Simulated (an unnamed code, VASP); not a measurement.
## One calculation of BaAlGeH, two programs

```
CELL_PARAMETERS angstrom
3.98100 0.00000 0.00000
-1.99050 3.44765 0.00000
0.00000 0.00000 6.21305
ATOMIC_POSITIONS crystal
Ba 0.00000 0.00000 0.00000
Al 0.66667 0.33333 0.53950
Ge 0.33333 0.66667 0.45510
H 0.66667 0.33333 0.87030
```

Alike in both runs: task single point; functional LDA; k mesh 9 × 9 × 6; occupations gaussian, width 0.05 eV; no spin polarisation.

```csv
,VASP,unnamed code
version,VASP 6.6.1,unnamed code
potentials or method,"VASP PAW LDA potentials, release 64 (Ba_sv, Al, Ge_d, H)","scalar-relativistic, plane waves, PAW"
plane-wave cutoff (eV),520,420
valence electrons in the cell,28,28
```

```tsv
	VASP	unnamed code	unnamed code less VASP
gap on the k mesh at the Fermi level (eV)	none	none	-
pressure (GPa)	3.1	2.6	-0.50
largest component of the traceless stress (GPa)	13.38	13.24	-0.143
rms of the force components (eV/Å)	0.198	0.194	-0.0040
```

Atom by atom the forces differ by 0.014 eV/Å (rms over components). A gap of «none» marks a metal or a gap that the smearing closes.

Spin-orbit coupling is left out, which matters for the levels of Ba.
